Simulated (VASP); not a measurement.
A run of VASP 6.6.1 is set up as follows.

The input INCAR:

```
PREC = Accurate
ENCUT = 520
EDIFF = 1E-6
ISMEAR = 0
SIGMA = 0.15
LREAL = False
LASPH = True
NELM = 80
ALGO = Fast
ISIF = 2
LWAVE = False
LCHARG = False
GGA = PS
NBANDS = 20
```

The input KPOINTS:

```
Automatic mesh
0
Gamma
  16 16 16
```

The input POSCAR:

```
NbRu
1.0
    3.6756595037      0.0000000000      0.0000000000
    0.0000000000      3.6756595037      0.0000000000
    0.0000000000      0.0000000000      2.3891786774
Nb Ru
1 1
Direct
    0.0000000000      0.0000000000      0.0000000000
    0.5000000000      0.5000000000      0.5000000000
```

Potentials or basis: VASP PAW PBE potentials, release 64 (Nb_sv, Ru_pv).

Launch:

```bash
$ cat potpaw_PBE.64/Nb_sv/POTCAR potpaw_PBE.64/Ru_pv/POTCAR > POTCAR
$ mpirun -np 1 vasp_std > vasp.out
```

(1) Estimate the band gap on the k mesh.

(2) What does it give for the pressure?

Answers

(1) zero (an odd number of electrons rules out a gap without spin polarisation).

(2) 8.5 GPa.

Caveat: the cell stands under pressure; the PAW data sets were made with another functional, which shifts forces and pressure a little.

The PBEsol single point behind this (2 atoms in its input) took 7 min of wall time on one MPI rank of Intel Xeon 8259CL. The host was shared with other jobs.
